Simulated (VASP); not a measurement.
**Moments of Sr2Fe2S2OF2 against U**

Aim: follow the moments of Sr2Fe2S2OF2 as U grows. The starting structure is a measured crystal structure from the Crystallography Open Database. The reference starts from antiferromagnetic moments, in one pattern that fits into this cell.

Program: VASP 6.6.1. Level of theory: Kohn-Sham DFT with plane waves and PAW; PBEsol, PBEsol+U (Fe d 2 eV), PBEsol+U (Fe d 4 eV) and PBEsol+U (Fe d 6 eV). Results are calculated unless marked as measured.

## 1. Starting point

Symmetry: I4/mmm, No. 139, tetragonal system. Conventional cell: a = 4.040 Å, b = 4.040 Å, c = 17.998 Å, α = 90.00°, β = 90.00°, γ = 90.00°. Nearest to Sr lie 4 F at 2.47 Å and 1 O at 3.08 Å and 4 S at 3.18 Å. Fe has 2 O at 2.02 Å and 4 S at 2.63 Å nearest. Nearest to S lie 4 Fe at 2.63 Å and 4 Sr at 3.18 Å. Nearest to F lie 4 Sr at 2.47 Å. Nearest to O lie 4 Fe at 2.02 Å and 2 Sr at 3.08 Å. Farther neighbours and most contacts between anions are not listed.

Structure file:

```xyz
9
Lattice="-2.0200 2.0200 8.9990 2.0200 -2.0200 8.9990 2.0200 2.0200 -8.9990" Properties=species:S:1:pos:R:3 pbc="T T T"
Sr    0.0000    0.0000    5.9213
Sr    0.0000    0.0000   12.0767
Fe    0.0000    2.0200    0.0000
Fe    2.0200    0.0000    0.0000
S     0.0000    0.0000   16.3096
S     0.0000    0.0000    1.6884
F     0.0000    2.0200    4.4995
F     2.0200    0.0000    4.4995
O     0.0000    0.0000    8.9990
```

## 2. Run with PBEsol

PBEsol restores the gradient expansion of exchange and is tuned for the cells of solids.

INCAR reads:

```
SYSTEM = Sr2Fe2S2OF2
PREC = Accurate
ENCUT = 480
EDIFF = 1E-06
NELM = 150
ISMEAR = 1
SIGMA = 0.15
LREAL = .FALSE.
ALGO = Normal
GGA = PS
NBANDS = 47
ISPIN = 2
MAGMOM = 0 0 3 -3 0 0 0 0 0
LMAXMIX = 4
LORBIT = 11
LWAVE = .FALSE.
LCHARG = .FALSE.
KPAR = 8
```

POSCAR reads:

```
Sr2Fe2S2OF2
1.0
   -2.0200000000      2.0200000000      8.9990000000
    2.0200000000     -2.0200000000      8.9990000000
    2.0200000000      2.0200000000     -8.9990000000
Sr Fe S F O
2 2 2 2 1
Direct
    0.3290000000      0.3290000000      0.0000000000
    0.6710000000      0.6710000000      0.0000000000
    0.5000000000      0.0000000000      0.5000000000
    0.0000000000      0.5000000000      0.5000000000
    0.9061900000      0.9061900000      0.0000000000
    0.0938100000      0.0938100000      0.0000000000
    0.7500000000      0.2500000000      0.5000000000
    0.2500000000      0.7500000000      0.5000000000
    0.5000000000      0.5000000000      0.0000000000
```

KPOINTS reads:

```
Automatic mesh
0
Gamma
10 10 10
0 0 0
```

The projector-augmented-wave data sets are Sr_sv, Fe, S, F and O (PBE family, release 64).

Command:

```
$ mpirun -np 8 vasp_std
```

Log:

```text
[banner, memory and clock lines left out]
running    8 mpi-ranks, on    1 nodes
 distrk:  each k-point on    1 cores,    8 groups
 distr:  one band on    1 cores,    1 groups

 POSCAR found type information on POSCAR SrFeS F O
 POSCAR found :  5 types and       9 ions
|                                                                             |
|           W    W    AA    RRRRR   N    N  II  N    N   GGGG   !!!           |
|           W    W   A  A   R    R  NN   N  II  NN   N  G    G  !!!           |
|           W    W  A    A  R    R  N N  N  II  N N  N  G       !!!           |
|           W WW W  AAAAAA  RRRRR   N  N N  II  N  N N  G  GGG   !            |
|           WW  WW  A    A  R   R   N   NN  II  N   NN  G    G                |
|           W    W  A    A  R    R  N    N  II  N    N   GGGG   !!!           |
|                                                                             |
|     For optimal performance we recommend to set                             |
|       NCORE = 2 up to number-of-cores-per-socket                            |
|     NCORE specifies how many cores store one orbital (NPAR=cpu/NCORE).      |
|     This setting can greatly improve the performance of VASP for DFT.       |
|     The default, NCORE=1 might be grossly inefficient on modern             |
|     multi-core architectures or massively parallel machines. Do your        |
|     Unfortunately you need to use the default for GW and RPA                |
|     calculations (for HF NCORE is supported but not extensively tested      |
|     yet).                                                                   |
|                                                                             |

|                                                                             |
|               ----> ADVICE to this user running VASP <----                  |
|                                                                             |
|     You enforced a specific xc type in the INCAR file but a different       |
|     [... a line on the potential file left out ...]
|     I HOPE YOU KNOW WHAT YOU ARE DOING!                                     |
|                                                                             |

 LDA part: xc-table for (Slater+PW92), standard interpolation
 POSCAR, INCAR and KPOINTS ok, starting setup
 FFT: planning ... GRIDC
 FFT: planning ... GRID_SOFT
 FFT: planning ... GRID
 WAVECAR not read
 entering main loop
       N       E                     dE             d eps       ncg     rms          rms(c)
DAV:   1     0.686860597540E+03    0.68686E+03   -0.29153E+04 19176   0.137E+03
DAV:   2     0.297529451510E+02   -0.65711E+03   -0.61668E+03 20034   0.376E+02
DAV:   3    -0.575832866690E+02   -0.87336E+02   -0.85023E+02 23887   0.151E+02
DAV:   4    -0.643218160540E+02   -0.67385E+01   -0.66748E+01 30617   0.381E+01
DAV:   5    -0.646573078079E+02   -0.33549E+00   -0.33471E+00 31555   0.717E+00    0.343E+01
DAV:   6    -0.675363891622E+02   -0.28791E+01   -0.10048E+02 26349   0.744E+01    0.524E+01
DAV:   7    -0.573641724237E+02    0.10172E+02   -0.63990E+01 26665   0.878E+01    0.189E+01
DAV:   8    -0.583282196878E+02   -0.96405E+00   -0.84282E+00 25853   0.122E+01    0.914E+00
DAV:   9    -0.576976171597E+02    0.63060E+00   -0.15231E+00 30844   0.129E+01    0.264E+00
DAV:  10    -0.576915955791E+02    0.60216E-02   -0.60009E-01 28392   0.499E+00    0.155E+00
DAV:  11    -0.576911904216E+02    0.40516E-03   -0.54795E-02 29683   0.141E+00    0.905E-01
DAV:  12    -0.576907316637E+02    0.45876E-03   -0.76656E-03 30194   0.559E-01    0.551E-01
DAV:  13    -0.576895383363E+02    0.11933E-02   -0.37832E-03 29317   0.535E-01    0.260E-01
DAV:  14    -0.576893600507E+02    0.17829E-03   -0.88804E-04 28834   0.214E-01    0.139E-01
DAV:  15    -0.576895670254E+02   -0.20697E-03   -0.20748E-04 27115   0.110E-01    0.101E-01
DAV:  16    -0.576895277486E+02    0.39277E-04   -0.17196E-04 27425   0.109E-01    0.405E-02
DAV:  17    -0.576895224195E+02    0.53291E-05   -0.44699E-05 29251   0.462E-02    0.212E-02
DAV:  18    -0.576895224759E+02   -0.56423E-07   -0.94293E-06 25394   0.157E-02
   1 F= -.57689522E+02 E0= -.57687074E+02  d E =-.734644E-02  mag=     0.0000
```

It took 9.8 min on 8 MPI ranks of Intel Xeon 6975P-C (Granite Rapids), shared host; peak memory 13 GiB; 78 min of CPU time.

The logs omit lines about the potential files and the build; timing stands in the text.

Parts of OUTCAR (step 2):

```text
ion  position               nearest neighbor table
   1  0.329  0.329  0.000-   7 2.47   8 2.47   8 2.47   7 2.47   9 3.08   5 3.18   5 3.18   5 3.18
                             5 3.18   4 3.68   4 3.68   3 3.68   3 3.68   2 4.03   2 4.03   2 4.03
   2  0.671  0.671  0.000-   8 2.47   7 2.47   7 2.47   8 2.47   9 3.08   6 3.18   6 3.18   6 3.18
                             6 3.18   3 3.68   3 3.68   4 3.68   4 3.68   1 4.03   1 4.03   1 4.03
   3  0.500  0.000  0.500-   9 2.02   9 2.02   6 2.63   6 2.63   5 2.63   5 2.63   4 2.86   4 2.86
                             4 2.86   4 2.86   2 3.68   2 3.68   1 3.68   1 3.68
   4  0.000  0.500  0.500-   9 2.02   9 2.02   6 2.63   6 2.63   5 2.63   5 2.63   3 2.86   3 2.86
                             3 2.86   3 2.86   2 3.68   1 3.68   1 3.68   2 3.68
   5  0.906  0.906  0.000-   3 2.63   4 2.63   3 2.63   4 2.63   1 3.18   1 3.18   1 3.18   1 3.18

  LATTYP: Found a body centered tetragonal cell.
 ALAT       =     4.0400000000
 C/A-ratio  =     4.4549504950

 Subroutine GETGRP returns: Found 16 space group operations
 (whereof 16 operations were pure point group operations)

The static configuration has the point symmetry D_4h.

 Found    102 irreducible k-points:

   k-points           NKPTS =    102   k-points in BZ     NKDIM =    102   number of bands    NBANDS=     47

   dimension x,y,z NGX =    70 NGY =   70 NGZ =   70
   dimension x,y,z NGXF=   140 NGYF=  140 NGZF=  140

   ENCUT  =  480.0 eV  35.28 Ry    5.94 a.u.  16.87 16.87 16.87*2*pi/ulx,y,z

   NELECT =      68.0000    total number of electrons

 k-points in reciprocal lattice and weights: Automatic mesh
   0.00000000  0.00000000  0.00000000       0.001
   0.10000000  0.00000000  0.00000000       0.008
   0.20000000  0.00000000  0.00000000       0.008
   0.30000000  0.00000000  0.00000000       0.008
   0.40000000 -0.00000000  0.00000000       0.008
   0.50000000  0.00000000  0.00000000       0.004
   0.10000000  0.10000000  0.00000000       0.008
   0.20000000  0.10000000  0.00000000       0.016
   0.30000000  0.10000000  0.00000000       0.016
[...]
-0.40000000 -0.40000000  0.40000000       0.002
   0.50000000  0.50000000  0.50000000       0.001

 average (electrostatic) potential at core
       1 -36.1924       2 -36.1924       3 -45.4730       4 -45.4730       5 -87.1216
       6 -87.1216       7 -75.7458       8 -75.7458       9 -72.2478

 E-fermi :   4.3104

 spin component 1
 k-point     1 :       0.0000    0.0000    0.0000
  band No.  band energies     occupation
    ...
     30       2.0859      1.00000
     31       2.2770      1.00000
     32       2.4611      1.00000
     33       3.3979      1.00000
     34       3.8844      1.00022
     35       4.4752     -0.03257
     36       4.6328     -0.00479
     37       5.1052     -0.00000
     38       5.8207     -0.00000
     39       6.6101     -0.00000
    ...

 k-point     2 :       0.1000    0.0000    0.0000
  band No.  band energies     occupation
    ...
     30       2.1093      1.00000
     31       2.2629      1.00000
     32       2.4528      1.00000
     33       3.3023      1.00000
     34       3.8874      1.00025
     35       4.5104     -0.03389
     36       4.6050     -0.00895
     37       5.2332     -0.00000
     38       5.8069     -0.00000
     39       6.9488     -0.00000
    ...

 k-point     3 :       0.2000    0.0000    0.0000
  band No.  band energies     occupation
    ...
     30       2.1631      1.00000
     31       2.2339      1.00000
     32       2.3410      1.00000
     33       3.1437      1.00000
     34       3.8900      1.00027
     35       4.6038     -0.00919
     36       4.6776     -0.00145
     37       5.5130     -0.00000
     38       5.7711     -0.00000
     39       7.5489      0.00000
    ...

 k-point     4 :       0.3000    0.0000    0.0000
  band No.  band energies     occupation
    ...
     30       2.0154      1.00000
     31       2.2169      1.00000
     32       2.2344      1.00000
     33       3.1790      1.00000
     34       3.8941      1.00031
     35       4.7212     -0.00037
     36       4.8784     -0.00000
     37       5.7274     -0.00000
     38       5.7898     -0.00000
     39       7.6313      0.00000
    ...

 k-point     5 :       0.4000   -0.0000    0.0000
  band No.  band energies     occupation
    ...
     30       1.8012      1.00000
     31       2.2469      1.00000
     32       2.2519      1.00000
     33       3.3184      1.00000
     34       3.9039      1.00043
     35       4.8178     -0.00001
     36       5.0838     -0.00000
     37       5.6928     -0.00000
     38       5.9803     -0.00000
     39       7.2950     -0.00000
    ...

 k-point     6 :       0.5000    0.0000    0.0000
  band No.  band energies     occupation
    ...
     30       1.7145      1.00000
     31       2.2520      1.00000
     32       2.2635      1.00000
     33       3.3882      1.00000
     34       3.9098      1.00052
     35       4.8550     -0.00000
     36       5.1712     -0.00000
     37       5.6797     -0.00000
     38       6.0486     -0.00000
     39       7.1589     -0.00000
    ...

  Total       -5.3117218     -5.3117218     -3.5759443      0.0000000     -0.0000000      0.0000000
  in kB      -57.9413920    -57.9413920    -39.0071613      0.0000000     -0.0000000      0.0000000
  external PRESSURE =     -51.6299818 kB  Pullay stress =       0.0000000 kB

  energy-cutoff  :      480.00
  volume of cell :      146.88
      direct lattice vectors                 reciprocal lattice vectors
    -2.020000000  2.020000000  8.999000000     0.000000000  0.247524752  0.055561729
     2.020000000 -2.020000000  8.999000000     0.247524752  0.000000000  0.055561729
     2.020000000  2.020000000 -8.999000000     0.247524752  0.247524752  0.000000000

 POSITION                                       TOTAL-FORCE (eV/Angst)
 -----------------------------------------------------------------------------------
      0.00000      0.00000      5.92134         0.000000      0.000000      0.113796
      0.00000      0.00000     12.07666        -0.000000     -0.000000     -0.113796
      0.00000      2.02000      0.00000        -0.000000     -0.000000     -0.000000
      2.02000      0.00000      0.00000        -0.000000     -0.000000     -0.000000
      0.00000      0.00000     16.30961         0.000000      0.000000      0.480755
      0.00000      0.00000      1.68839         0.000000      0.000000     -0.480755
     -0.00000      2.02000      4.49950        -0.000000     -0.000000      0.000000
      2.02000     -0.00000      4.49950        -0.000000     -0.000000      0.000000
      0.00000      0.00000      8.99900        -0.000000     -0.000000      0.000000
 -----------------------------------------------------------------------------------
    total drift:                                0.000000      0.000000     -0.000000

  FREE ENERGIE OF THE ION-ELECTRON SYSTEM (eV)
  ---------------------------------------------------
  free  energy   TOTEN  =       -57.6895224759 eV

  energy  without entropy=      -57.6821760335  energy(sigma->0) =      -57.68707366

 total charge
# of ion       s       p       d       tot
------------------------------------------
    1        1.998   5.757   0.194   7.949
    2        1.998   5.757   0.194   7.949
    3        0.317   0.374   6.119   6.810
    4        0.317   0.374   6.119   6.810
    5        1.317   2.370   0.000   3.686
    6        1.317   2.370   0.000   3.686
    7        1.739   4.366   0.000   6.105
    8        1.739   4.366   0.000   6.105
    9        1.558   3.419   0.000   4.977
--------------------------------------------------
tot         12.300  29.152  12.626  54.079

 magnetization (x)
# of ion       s       p       d       tot
------------------------------------------
    1        0.000   0.000   0.000   0.000
    2        0.000   0.000   0.000   0.000
    3        0.022   0.021   3.183   3.226
    4       -0.022  -0.021  -3.183  -3.226
    5        0.000   0.000   0.000   0.000
    6        0.000   0.000   0.000   0.000
    7        0.000   0.000   0.000   0.000
    8        0.000   0.000   0.000   0.000
    9        0.000   0.000   0.000   0.000
--------------------------------------------------
tot          0.000   0.000   0.000   0.000

[... 6 further parts left out ...]
```

Another run with the same input but another start ends lower by 16 meV an atom, with moments of up to 3.4 μB and 7.9 μB a cell; so the state that PBEsol gives here isn't the lowest.

The PAW data sets were made with PBE, which is usual practice but a small mismatch for other functionals. At this level the cell is under a tension of 5.2 GPa, so at these settings it is away from equilibrium.

PBEsol: the moments inside the Fe spheres have a mean size of 3.23 μB, and the cell carries 0.00 μB, with no gap.

## 3. Run with PBEsol+U (Fe d 2 eV)

The U is chosen by hand, not computed for this crystal, and pushes the named shell towards whole occupations. Against step 2 the input has LDAU = .TRUE., LDAUTYPE = 2, LDAUL = -1 2 -1 -1 -1, LDAUU = 0 2 0 0 0, LDAUJ = 0 0 0 0 0, LDAUPRINT = 1 and LASPH = .TRUE..

INCAR: that of step 2 with these lines changed.

```diff
@@ -13,2 +13,9 @@
 MAGMOM = 0 0 3 -3 0 0 0 0 0
+LDAU = .TRUE.
+LDAUTYPE = 2
+LDAUL = -1 2 -1 -1 -1
+LDAUU = 0 2 0 0 0
+LDAUJ = 0 0 0 0 0
+LDAUPRINT = 1
+LASPH = .TRUE.
 LMAXMIX = 4
```

POSCAR is that of step 2.

KPOINTS is that of step 2.

Command:

```
$ mpirun -np 8 vasp_std
```

Log:

```text
[banner, memory and clock lines left out]
running    8 mpi-ranks, on    1 nodes
[...]
[... a notice as in an earlier step ...]

 [... a notice as in an earlier step ...]

 LDA part: xc-table for (Slater+PW92), standard interpolation
 POSCAR, INCAR and KPOINTS ok, starting setup
[...]
entering main loop
       N       E                     dE             d eps       ncg     rms          rms(c)
DAV:   1     0.688291035111E+03    0.68829E+03   -0.29214E+04 19176   0.137E+03
DAV:   2     0.330741166589E+02   -0.65522E+03   -0.61497E+03 20003   0.376E+02
DAV:   3    -0.543996556618E+02   -0.87474E+02   -0.85325E+02 23420   0.152E+02
DAV:   4    -0.611457315049E+02   -0.67461E+01   -0.66807E+01 30553   0.383E+01
[...]
DAV:  16    -0.560250967696E+02   -0.17751E-05   -0.29864E-05 28881   0.430E-02    0.996E-03
DAV:  17    -0.560250979307E+02   -0.11611E-05   -0.51065E-06 25993   0.196E-02    0.489E-03
DAV:  18    -0.560250981776E+02   -0.24688E-06   -0.89061E-07 14978   0.676E-03
   1 F= -.56025098E+02 E0= -.56027843E+02  d E =0.823307E-02  mag=    -0.0000
```

It took 9.4 min on 8 MPI ranks; peak memory 13 GiB.

Parts of OUTCAR (step 3):

```text
  Total       -3.0607658     -3.0607658     -2.4418933      0.0000000     -0.0000000      0.0000000
  in kB      -33.3874843    -33.3874843    -26.6366912      0.0000000     -0.0000000      0.0000000
  external PRESSURE =     -31.1372200 kB  Pullay stress =       0.0000000 kB

 POSITION                                       TOTAL-FORCE (eV/Angst)
 -----------------------------------------------------------------------------------
      0.00000      0.00000      5.92134        -0.000000     -0.000000      0.031110
      0.00000      0.00000     12.07666         0.000000      0.000000     -0.031110
      0.00000      2.02000      0.00000        -0.000000     -0.000000     -0.000000
      2.02000      0.00000      0.00000        -0.000000     -0.000000     -0.000000
      0.00000      0.00000     16.30961         0.000000      0.000000      0.260494
      0.00000      0.00000      1.68839         0.000000      0.000000     -0.260494
     -0.00000      2.02000      4.49950        -0.000000     -0.000000     -0.000000
      2.02000     -0.00000      4.49950        -0.000000     -0.000000     -0.000000
      0.00000      0.00000      8.99900        -0.000000     -0.000000     -0.000000
 -----------------------------------------------------------------------------------
    total drift:                                0.000000      0.000000     -0.000000

  FREE ENERGIE OF THE ION-ELECTRON SYSTEM (eV)
  ---------------------------------------------------
  free  energy   TOTEN  =       -56.0250981776 eV

  energy  without entropy=      -56.0333312427  energy(sigma->0) =      -56.02784253

 magnetization (x)
# of ion       s       p       d       tot
------------------------------------------
    1        0.000   0.000   0.000   0.000
    2        0.000   0.000   0.000   0.000
    3        0.026   0.024   3.439   3.489
    4       -0.026  -0.024  -3.439  -3.489
    5        0.000   0.000   0.000   0.000
    6        0.000   0.000   0.000   0.000
    7        0.000   0.000   0.000   0.000
    8        0.000   0.000   0.000   0.000
    9        0.000   0.000   0.000   0.000
--------------------------------------------------
tot          0.000   0.000   0.000   0.000

[... 2 parts as in an earlier step ...]

[... 1 further part left out ...]
[key lines of the parts left out:]
E-fermi :   3.6949
```

PBEsol+U (Fe d 2 eV): the moments inside the Fe spheres have a mean size of 3.49 μB, and the cell carries 0.00 μB, with a gap of 1.25 eV on the mesh.

[end of part 1 of 2]

[Lines on the potential files, build, host, timing and source positions are cut from VASP's logs without a mark.]

[Logs are printed without paths, hosts, clocks, repeated set-up lines and the standing remarks that a program may print on its own settings, such as how far it seeks lower states.]

[Hosts, paths, dates, database ids (printed as entryN), source tags and the programs' standing remarks are cut or masked in the printed files.]
